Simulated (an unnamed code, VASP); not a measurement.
# CdS in two plane-wave programs, part 2 of 2

One calculation is typed for both programs; each brings its own data sets and cutoff. How far apart do they land? The cell is taken from a series of VASP runs on this material, whose earlier steps may have relaxed, scaled or displaced it; both programs get it as it stands.

VASP 6.6.1 and the unnamed code.

So far. Step 2 (VASP: band structure, HSE06, spin-orbit coupling): The k-mesh is coarse for exact exchange; levels may shift by about 0.1 eV on a finer one.

### Step 3. The unnamed code: band structure, HSE06, spin-orbit coupling

Level of this step: the unnamed code beside VASP: Kohn-Sham DFT, plane waves, HSE06, spin-orbit coupling (unnamed code).

The unnamed code runs on its fully relativistic PAW (standard-fr) files.

The same cell, functional, mesh and smearing now go to the unnamed code, which takes its cutoff from its data sets.

File input.yaml:

```yaml
crystal:
  lattice:
    - [0.0, 2.753244, 2.753244]
    - [2.753244, 0.0, 2.753244]
    - [2.753244, 2.753244, 0.0]
  atoms:
    - { symbol: Cd, position: [0.0, 0.0, 0.0] }
    - { symbol: S, position: [0.5, 0.5, 0.5] }
hamiltonian:
  xc: { exchange: pbe, correlation: pbe, exx: { coeff: 0.25, omega: 0.2 } }
  pseudopotentials: { kind: paw_fr }
magnetization:
  noncollinear: true
  spin_orbit: true
kpoints:
  mp_grid: { grid: [5, 5, 5] }
  band_path:
    path:
      - [0.0, 0.0, 0.0]
      - [0.5, 0.0, 0.5]
      - [0.5, 0.22222, 0.72222]
      - [0.40278, 0.34722, 0.75]
      - [0.20833, 0.20833, 0.41667]
      - [0.125, 0.125, 0.25]
      - [0.27778, 0.27778, 0.27778]
      - [0.55556, 0.38889, 0.55556]
      - [0.58333, 0.25, 0.66667]
      - [0.5, 0.30556, 0.69444]
      - [0.48611, 0.48611, 0.52778]
      - [0.625, 0.25, 0.625]
      - [0.5, 0.0, 0.5]
    npoints: 1
scf:
  occupations: { method: gaussian, width: 0.03 }
  n_extra_bands: 14
output:
  forces: true
  stress: true
  eigenvalues: true
  write_density: true
  write_potential: true
  elf: true
  volumetric_format: npy
```

On the command line:

```console
$ dft run input.yaml --threads 4 --pin off --max-ram 9216MiB --backend cpu --events-out ev --progress --plain --runs-dir out
```

Numbers of over 12 decimals in the logs are rounded to 6 here.

Log:

```text
Warning: output.stress: scf.convergence.dr2_threshold = 1e-7 eV (the SCF's general default) is looser than the 2e-10 eV advised for a printed stress (1e-10 eV for each atom of the cell: 2). What an SCF threshold leaves in a stress goes as its square root, and in the free energy as the threshold itself, and one threshold admits the most on a small cell: [figures from the program's tests cut] Set scf.convergence.dr2_threshold to 2e-10 eV or tighter. The threshold is an SCF's pass mark: one that does not reach it within its budget of iterations ends unconverged, or closes short of it on a stop that the run arms, and scf.convergence.dr2_threshold's page says what that costs each kind of run
Warning: output.stress: scf.exx.energy_threshold = 1e-6 eV is looser than the 2e-8 eV advised for a stress under a hybrid functional (1e-8 eV for each atom of the cell: 2). Every SCF of the exchange loop can meet its threshold on dr2 while the loop round them stops early: no threshold on dr2 bounds what that leaves in the stress. Set scf.exx.energy_threshold to 2e-8 eV or tighter. The threshold is the loop's pass mark: a loop that does not reach it within its budget of cycles ends unconverged, and scf.exx.energy_threshold's page has the law
scf.n_extra_bands = 14 over 26 filled bands (N_el = 26.0): the run solves 40 bands
Engine: dft, aarch64-unknown-linux-gnu
Pseudopotentials: kind: paw_fr
Pseudopotential: Cd, paw_fr, valence charge 20, recommended cutoff 420 eV (normal), Cd.paw#standard-fr
Pseudopotential: S, paw_fr, valence charge 6, recommended cutoff 420 eV (normal), S.paw#standard-fr
Functional definition: unnamed
  parameter a_1 = 0.25
  parameter omega_1 = 0.2/angstrom
  exchange = pbe_x + (-a_1)*pbe_x_sr(omega_1) + a_1*exact_x_sr(omega_1)
  correlation = pbe_c
non-collinear run that drives no moment, with spin-orbit: no starting moment large enough to seed its density (crystal.atoms[].spin), no starting occupations that ask for one, no magnetisation constraint and no magnetic field, so the semilocal B_xc is pinned to zero
Crystal: 2 atoms, lattice volume = 41.741 Å³
Basis set: ecut = 420 eV, 869 PW (Γ), exchange–correlation on 54×54×54 points (8 copies of the dense FFT grid, shifted against one another)
Bands: 40, of which v1, the nominal top of the filled ones, is band 26 counted from 1 (25 counted from 0)
Symmetry: 48 space group operations + 48 with time reversal
Magnetic group: BNS 225.117 (UNI 1619), of the structure as read, at distance tolerance 3.5e-5 Å
k-points: 10 of 125
Projection manifold: j_resolved (fully-relativistic pseudo-atomic orbitals)
Non-local potential: Cd, projectors of the file, l = 0: 3, l = 1: 4, l = 2: 4, l = 3: 2
Non-local potential: S, projectors of the file, l = 0: 2, l = 1: 4, l = 2: 4
PAW form: soft (Blöchl's): semilocal exchange-correlation on the pseudo side does not see the compensation charge
PAW frozen core: Cd, regenerated for the run's functional, and the local potential with it (the file was generated under x = pbe(κ = 0.804, μ = 0.219515), c = pbe(β = 0.066725))
PAW frozen core: S, regenerated for the run's functional, and the local potential with it (the file was generated under x = pbe(κ = 0.804, μ = 0.219515), c = pbe(β = 0.066725))
PAW one-centre angular grid: Cd, 590 points (default); XC on 96 Gauss nodes
PAW one-centre angular grid: S, 110 points (default); XC on 64 Gauss nodes
Initial density: superposition of atomic densities (chi_scale 0.1, normalization cell, long waves kept (reshape's long-wave potential 0.00 eV rms))
Initial wavefunctions: pseudopotential atomic-orbital guess
Functional: x = pbe(κ = 0.804, μ = 0.219515), c = pbe(β = 0.066725), warm-up for x = pbe(κ = 0.804, μ = 0.219515) + 0.25 (exact − pbe) at short range (hse, ω = 0.2 Å⁻¹), c = pbe(β = 0.066725)
SCF iter   1: F=—  HF=-9160.278864 eV  |F-HF|=—  |Δ(HF+E_count)|=         —  Δρ=3.15e-2  dr2=3.13e-1  dr2_m=0.00e0 (ungated)  ethr=1.00e-1  |M|=0.00e0 ∫|m|=0.00e0 μB  |m|>n=0.0e0 m-floor=0.0e0 τ_xc=0.0e0  β_m=0.30  ⟨swp⟩=6.4  Hψ=1376  notcnv=0
preconditioner: auto → none  [insulator: Δε(μ)=0.995 eV  Ē_g=15.202 eV  σ=0.030 eV  W_gap=1.00  n_scr=14 (ndim 8)  ℏωp=24.4 eV  f_vac=0.000  D(μ)=0.00/eV (n_scr^D=0)]
SCF iter   2: F=—  HF=-9160.228360 eV  |F-HF|=—  |Δ(HF+E_count)|=   5.05e-2  Δρ=1.80e-2  dr2=7.98e-2  dr2_m=0.00e0 (ungated)  ethr=1.21e-3  |M|=0.00e0 ∫|m|=0.00e0 μB  |m|>n=0.0e0 m-floor=0.0e0 τ_xc=0.0e0  β_m=0.43  ⟨swp⟩=3.8  Hψ=978  notcnv=0  defer=2
iter 3 solved again at ethr=2.65e-5 eV; its pass at ethr=3.07e-4 eV (dr2=6.89e-3 eV) is discarded
SCF iter   3: F=—  HF=-9160.224707 eV  |F-HF|=—  |Δ(HF+E_count)|=   3.65e-3  Δρ=5.90e-3  dr2=6.91e-3  dr2_m=0.00e0 (ungated)  ethr=2.65e-5  |M|=0.00e0 ∫|m|=0.00e0 μB  |m|>n=0.0e0 m-floor=0.0e0 τ_xc=0.0e0  β_m=0.58  ⟨swp⟩=3.5  Hψ=1676  notcnv=0  defer=6
SCF iter   4: F=—  HF=-9160.226244 eV  |F-HF|=—  |Δ(HF+E_count)|=   1.54e-3  Δρ=1.29e-3  dr2=7.26e-4  dr2_m=0.00e0 (ungated)  ethr=2.65e-5  |M|=0.00e0 ∫|m|=0.00e0 μB  |m|>n=0.0e0 m-floor=0.0e0 τ_xc=0.0e0  β_m=0.48  ⟨swp⟩=3.2  Hψ=872  notcnv=0  defer=4
[...]
Frozen-core exchange: fock
SCF iter   1: F=—  HF=-9160.974923 eV  |F-HF|=—  |Δ(HF+E_count)|=         —  Δρ=7.48e-3  dr2=1.61e-2  dr2_m=0.00e0 (ungated)  ethr=8.90e-7  |M|=0.00e0 ∫|m|=0.00e0 μB  |m|>n=0.0e0 m-floor=0.0e0 τ_xc=0.0e0  β_m=0.30  ⟨swp⟩=6.9  Hψ=1902  notcnv=0
preconditioner: auto → none  [insulator: Δε(μ)=1.686 eV  Ē_g=17.280 eV  σ=0.030 eV  W_gap=1.00  n_scr=14 (ndim 8)  ℏωp=24.4 eV  f_vac=0.004  D(μ)=0.00/eV (n_scr^D=0)]
SCF iter   2: F=—  HF=-9160.971045 eV  |F-HF|=—  |Δ(HF+E_count)|=   3.88e-3  Δρ=1.96e-3  dr2=1.99e-3  dr2_m=0.00e0 (ungated)  ethr=8.90e-7  |M|=0.00e0 ∫|m|=0.00e0 μB  |m|>n=0.0e0 m-floor=0.0e0 τ_xc=0.0e0  β_m=0.42  ⟨swp⟩=4.0  Hψ=1160  notcnv=0
SCF iter   3: F=—  HF=-9160.979530 eV  |F-HF|=—  |Δ(HF+E_count)|=   8.48e-3  Δρ=1.44e-3  dr2=6.06e-4  dr2_m=0.00e0 (ungated)  ethr=8.90e-7  |M|=0.00e0 ∫|m|=0.00e0 μB  |m|>n=0.0e0 m-floor=0.0e0 τ_xc=0.0e0  β_m=0.42  ⟨swp⟩=4.0  Hψ=1192  notcnv=0
SCF iter   4: F=—  HF=-9160.979448 eV  |F-HF|=—  |Δ(HF+E_count)|=   8.12e-5  Δρ=4.44e-4  dr2=6.25e-5  dr2_m=0.00e0 (ungated)  ethr=8.90e-7  |M|=0.00e0 ∫|m|=0.00e0 μB  |m|>n=0.0e0 m-floor=0.0e0 τ_xc=0.0e0  β_m=0.57  ⟨swp⟩=3.0  Hψ=800  notcnv=0
SCF iter   5: F=—  HF=-9160.979606 eV  |F-HF|=—  |Δ(HF+E_count)|=   1.57e-4  Δρ=1.27e-4  dr2=1.00e-5  dr2_m=0.00e0 (ungated)  ethr=1.51e-7  |M|=0.00e0 ∫|m|=0.00e0 μB  |m|>n=0.0e0 m-floor=0.0e0 τ_xc=0.0e0  β_m=0.57  ⟨swp⟩=3.0  Hψ=764  notcnv=0
SCF iter   6: F=-9160.979604 eV  HF=-9160.979604 eV  |F-HF|=4.16e-9  |Δ(HF+E_count)|=   1.89e-6  Δρ=2.74e-5  dr2=3.39e-6  dr2_m=0.00e0 (ungated)  ethr=2.60e-8  |M|=0.00e0 ∫|m|=0.00e0 μB  |m|>n=0.0e0 m-floor=0.0e0 τ_xc=0.0e0  ⟨swp⟩=3.1  Hψ=766  notcnv=0
SCF 2 stopped early in 6 iterations: F = -9160.979604 eV  dr2 = 3.39e-6
hybrid outer 1: dexx = +9.698e-3 eV, tail = 2.64e-5 eV
Projection manifold: j_resolved (fully-relativistic pseudo-atomic orbitals)
Exchange kernel: α = 0.2500, screened, ω = 0.2000 Å⁻¹, Wigner–Seitz truncation, v(0) = 1124.9544 eV·Å³, q-mesh 5×5×5, nearest image of the exchange supercell L = 19.47 Å, pair-density grid 15×15×15, without the augmentation charges, whose exchange is taken in its separable form by FFT convolution over the k-point mesh (sized by the pseudopotential files, 24×24×24 at the most), smooth part of the exact exchange by density-matrix convolution
Frozen-core exchange: fock
SCF iter   1: F=—  HF=-9160.979644 eV  |F-HF|=—  |Δ(HF+E_count)|=         —  Δρ=5.09e-5  dr2=2.78e-7  dr2_m=0.00e0 (ungated)  ethr=5.07e-7  |M|=0.00e0 ∫|m|=0.00e0 μB  |m|>n=0.0e0 m-floor=0.0e0 τ_xc=0.0e0  β_m=0.30  ⟨swp⟩=4.8  Hψ=1014  notcnv=0
preconditioner: auto → none  [insulator: Δε(μ)=1.756 eV  Ē_g=17.240 eV  σ=0.030 eV  W_gap=1.00  n_scr=14 (ndim 8)  ℏωp=24.4 eV  f_vac=0.007  D(μ)=0.00/eV (n_scr^D=0)]
SCF iter   2: F=—  HF=-9160.979644 eV  |F-HF|=—  |Δ(HF+E_count)|=   3.81e-8  Δρ=1.73e-5  dr2=4.14e-8  dr2_m=0.00e0 (ungated)  ethr=1.01e-9  |M|=0.00e0 ∫|m|=0.00e0 μB  |m|>n=0.0e0 m-floor=0.0e0 τ_xc=0.0e0  β_m=0.65  ⟨swp⟩=3.2  Hψ=888  notcnv=0
SCF iter   3: F=—  HF=-9160.979644 eV  |F-HF|=—  |Δ(HF+E_count)|=   1.07e-8  Δρ=4.66e-6  dr2=1.43e-8  dr2_m=0.00e0 (ungated)  ethr=1.04e-10  |M|=0.00e0 ∫|m|=0.00e0 μB  |m|>n=0.0e0 m-floor=0.0e0 τ_xc=0.0e0  β_m=0.81  ⟨swp⟩=3.1  Hψ=746  notcnv=0
SCF iter   4: F=-9160.979644 eV  HF=-9160.979644 eV  |F-HF|=4.35e-10  |Δ(HF+E_count)|=   6.43e-8  Δρ=1.26e-6  dr2=6.72e-10  dr2_m=0.00e0 (ungated)  ethr=1.02e-11  |M|=0.00e0 ∫|m|=0.00e0 μB  |m|>n=0.0e0 m-floor=0.0e0 τ_xc=0.0e0  ⟨swp⟩=4.1  Hψ=1190  notcnv=0  defer=2
SCF 3 converged in 4 iterations: F = -9160.979644 eV  dr2 = 6.72e-10
  Residual-converged pass: ⟨swp⟩=2.0  Hψ=456  notcnv=0  max |occ|·‖R‖ = 2.3e-6 eV (tolerance 2.4e-6 eV)  dr2=6.72e-10  dr2_m=0.00e0 (ungated)  dr2_onsite=4.91e-11  max |Δocc| = 0.0e0
hybrid outer 2: dexx = +2.100e-7 eV, tail = 2.33e-8 eV, Δε = 3.03e-3 eV (about 1.09e-4 eV left of the loop's levels)
NSCF: frozen V_eff on 13 k-points
hybrid SCF converged: 2 outer / 10 inner (+5 warm-up), last move |dexx| = 2.10e-7 eV, tail = 2.33e-8 eV
Magnetization: |M| = 0.0000 μB,  M = (+0.0000, +0.0000, +0.0000) μB
Absolute magnetization: 0.0000 μB (∫|m|)
  site 0: m = (+0.0000, +0.0000, +0.0000) μB, |m| = 0.0000 μB  (R = 1.14 Å)
  site 1: m = (+0.0000, +0.0000, +0.0000) μB, |m| = 0.0000 μB  (R = 1.14 Å)
Free energy (F): -9160.979644 eV
Frozen-core exchange: fock
Harris-Foulkes:  -9160.979644 eV  (|F-HF|=4.35e-10)
Internal energy: -9160.979644 eV  (E = F + TS)
E sigma→0 (E₀):  -9160.979644 eV
Fermi energy:    9.650458 eV
--- Per-component energies (eV) ---
  E_band       = -512.463323
  E_kinetic    = 611.747758
  E_local      = -3571.810782  (includes V_loc(G=0)·N_el)
  E_nonlocal   = 62.023856
  E_hartree    = 1654.900818
  E_xc         = -218.276749
  E_vxc        = -244.878657  (∫ρ·V_xc dr)
  E_exx        = -99.953540  (= α·E_x^exact, valence–valence)
  E_paw        = -4643.237778  (= ΣΔE_a)
  E_vpaw       = -479.440660  (= ΣTr[D̂ρ^β])
  E_aug_tail   = 0.000016  (compensation charges beyond the density's cutoff)
  E_ewald      = -2955.687317
  E_core_change = -0.685926  (= ΣΔE_core)
  E_smearing   = -0.000000  (= −TS)
  E_closure    = -0.000000  (closes the sum)
  Σ components = -9160.979644   (vs F -9160.979644, Δ=0.00e0)
--- Forces (eV/Å), atoms counted from 1 ---
  atom   1  Cd     0.00000000     0.00000000    -0.00000000
  atom   2  S      0.00000000    -0.00000000    -0.00000000
  max |Σ_I F_I| component: 1.16e-27 eV/Å
--- Stress (GPa, compression-positive) ---
       -2.171221      -0.000000      -0.000000
       -0.000000      -2.171221       0.000000
       -0.000000       0.000000      -2.171221
  P = ⅓ Tr σ = -2.1712 GPa (-21.712 kbar)
--- Band table (eV; the first three rows and the last of 10) ---
  k-point 0: bands = [... 22 lower, 8.0840, 8.0840, 8.0840, 8.0840, 10.6212, 10.6212, 19.0740, 19.0740, ... 10 higher]
  k-point 1: bands = [... 22 lower, 8.2258, 8.2258, 8.3000, 8.3000, 12.6298, 12.6298, 17.0623, 17.0623, ... 10 higher]
  k-point 2: bands = [... 22 lower, 8.6575, 8.6575, 8.6933, 8.6933, 13.2900, 13.2900, 15.9209, 15.9209, ... 10 higher]
  k-point 9: bands = [... 22 lower, 5.9130, 5.9130, 6.9002, 6.9002, 13.0151, 13.0151, 16.2657, 16.2657, ... 10 higher]
```

Elapsed: 1.7 min, on 4 threads of Arm Neoverse V2, shared host; peak memory 1.2 GiB.

In the SCF lines HF is the Harris–Foulkes energy and dr2 the Hartree energy of the density residual, in eV; the loop may stop once dr2 is under the threshold and the program's other checks hold. Hψ counts applications of the Hamiltonian.

### Step 4. Differences

Known differences besides the potentials themselves: spin-orbit coupling enters by fully relativistic files in the unnamed code and inside the spheres in VASP; exact exchange at q = 0 is treated differently, which shows on coarse meshes; VASP keeps PBE cores, the unnamed code makes them for the functional; the data sets hold 26 valence electrons in the unnamed code (fully relativistic PAW (standard-fr) files) and 18 in VASP; the cutoff is 420 eV in the unnamed code and 350 eV in VASP; VASP takes a coarser grid for exact exchange (PRECFOCK = Fast). Total energies have different zeros and are not compared.

The two programs side by side:

| quantity | unnamed code | VASP | difference |
| --- | --- | --- | --- |
| gap over the path points (eV) | 1.235 | 1.209 | +0.026 |

Levels at points of the path, from each program's valence-band top (eV; 8 filled, then empty):

| k (reciprocal lattice) | unnamed code | VASP |
| --- | --- | --- |
| 0.000 0.000 0.000 | -8.56 -8.56 -0.83 -0.83 -0.68 -0.68 -0.68 -0.68 1.85 1.85 10.31 10.31 10.31 10.31 | -8.51 -8.51 -0.81 -0.81 -0.67 -0.67 -0.67 -0.67 1.84 1.84 10.33 10.33 10.33 10.33 |
| 0.500 0.000 0.500 | -7.73 -7.73 -4.46 -4.46 -2.27 -2.27 -2.15 -2.15 1.24 1.24 6.96 6.96 11.12 11.12 | -7.69 -7.69 -4.46 -4.46 -2.26 -2.26 -2.15 -2.15 1.21 1.21 6.96 6.96 11.16 11.16 |
| 0.500 0.222 0.722 | -7.91 -7.91 -3.56 -3.56 -3.18 -3.18 -2.83 -2.83 4.27 4.27 8.06 8.06 8.42 8.42 | -7.87 -7.87 -3.57 -3.57 -3.18 -3.18 -2.84 -2.84 4.25 4.25 8.06 8.06 8.46 8.46 |
| 0.403 0.347 0.750 | -7.99 -7.99 -3.81 -3.81 -3.59 -3.59 -1.59 -1.59 3.26 3.26 7.67 7.67 9.71 9.71 | -7.95 -7.95 -3.82 -3.82 -3.60 -3.60 -1.59 -1.59 3.25 3.25 7.70 7.70 9.74 9.74 |
| 0.208 0.208 0.417 | -8.45 -8.45 -3.79 -3.79 -1.94 -1.94 0.00 0.00 5.79 5.79 6.47 6.47 7.93 7.93 | -8.40 -8.40 -3.80 -3.80 -1.94 -1.94 0.00 0.00 5.79 5.79 6.47 6.47 7.94 7.94 |
| 0.125 0.125 0.250 | -8.52 -8.52 -2.66 -2.66 -1.16 -1.16 -0.26 -0.26 4.09 4.09 8.45 8.45 8.60 8.60 | -8.47 -8.47 -2.66 -2.66 -1.15 -1.15 -0.25 -0.25 4.08 4.08 8.48 8.48 8.63 8.63 |
| 0.278 0.278 0.278 | -8.52 -8.52 -3.81 -3.81 -0.36 -0.36 -0.31 -0.31 4.45 4.45 7.88 7.88 8.21 8.21 | -8.47 -8.47 -3.81 -3.81 -0.36 -0.36 -0.30 -0.30 4.45 4.45 7.91 7.91 8.23 8.23 |
| 0.556 0.389 0.556 | -8.43 -8.43 -4.88 -4.88 -1.41 -1.41 -0.48 -0.48 4.91 4.91 6.17 6.17 7.90 7.90 | -8.38 -8.38 -4.89 -4.89 -1.41 -1.41 -0.48 -0.48 4.91 4.91 6.18 6.18 7.92 7.92 |
| 0.583 0.250 0.667 | -7.98 -7.98 -3.78 -3.78 -3.56 -3.56 -1.75 -1.75 3.44 3.44 7.71 7.71 9.47 9.47 | -7.94 -7.94 -3.79 -3.79 -3.57 -3.57 -1.75 -1.75 3.42 3.42 7.74 7.74 9.48 9.48 |
| 0.500 0.306 0.694 | -8.04 -8.04 -3.98 -3.98 -3.04 -3.04 -2.10 -2.10 4.52 4.52 7.25 7.25 8.89 8.89 | -8.00 -8.00 -3.98 -3.98 -3.04 -3.04 -2.10 -2.10 4.51 4.51 7.26 7.26 8.93 8.93 |

Among the levels compared at these points, filled levels agree within 48 meV and empty ones within 48 meV.

### Step 5. Results

| Item | Value |
| --- | --- |
| difference in gap over the path points (band structure, HSE06, spin-orbit coupling) | 0.026 eV |

**Reading.** The difference in gap over the path points is 0.026 eV (band structure, HSE06, spin-orbit coupling), within the 0.08 eV picked in this series as the mark of a large difference. How closely two codes agree says nothing of how well the functional describes the real material.

[Lines on the potential files, build, host, timing and source positions are cut from VASP's logs without a mark.]

[Logs are printed without paths, hosts, clocks, repeated set-up lines and the standing remarks that a program may print on its own settings, such as how far it seeks lower states.]

[Hosts, paths, dates, database ids (printed as entryN), source tags and the programs' standing remarks are cut or masked in the printed files.]
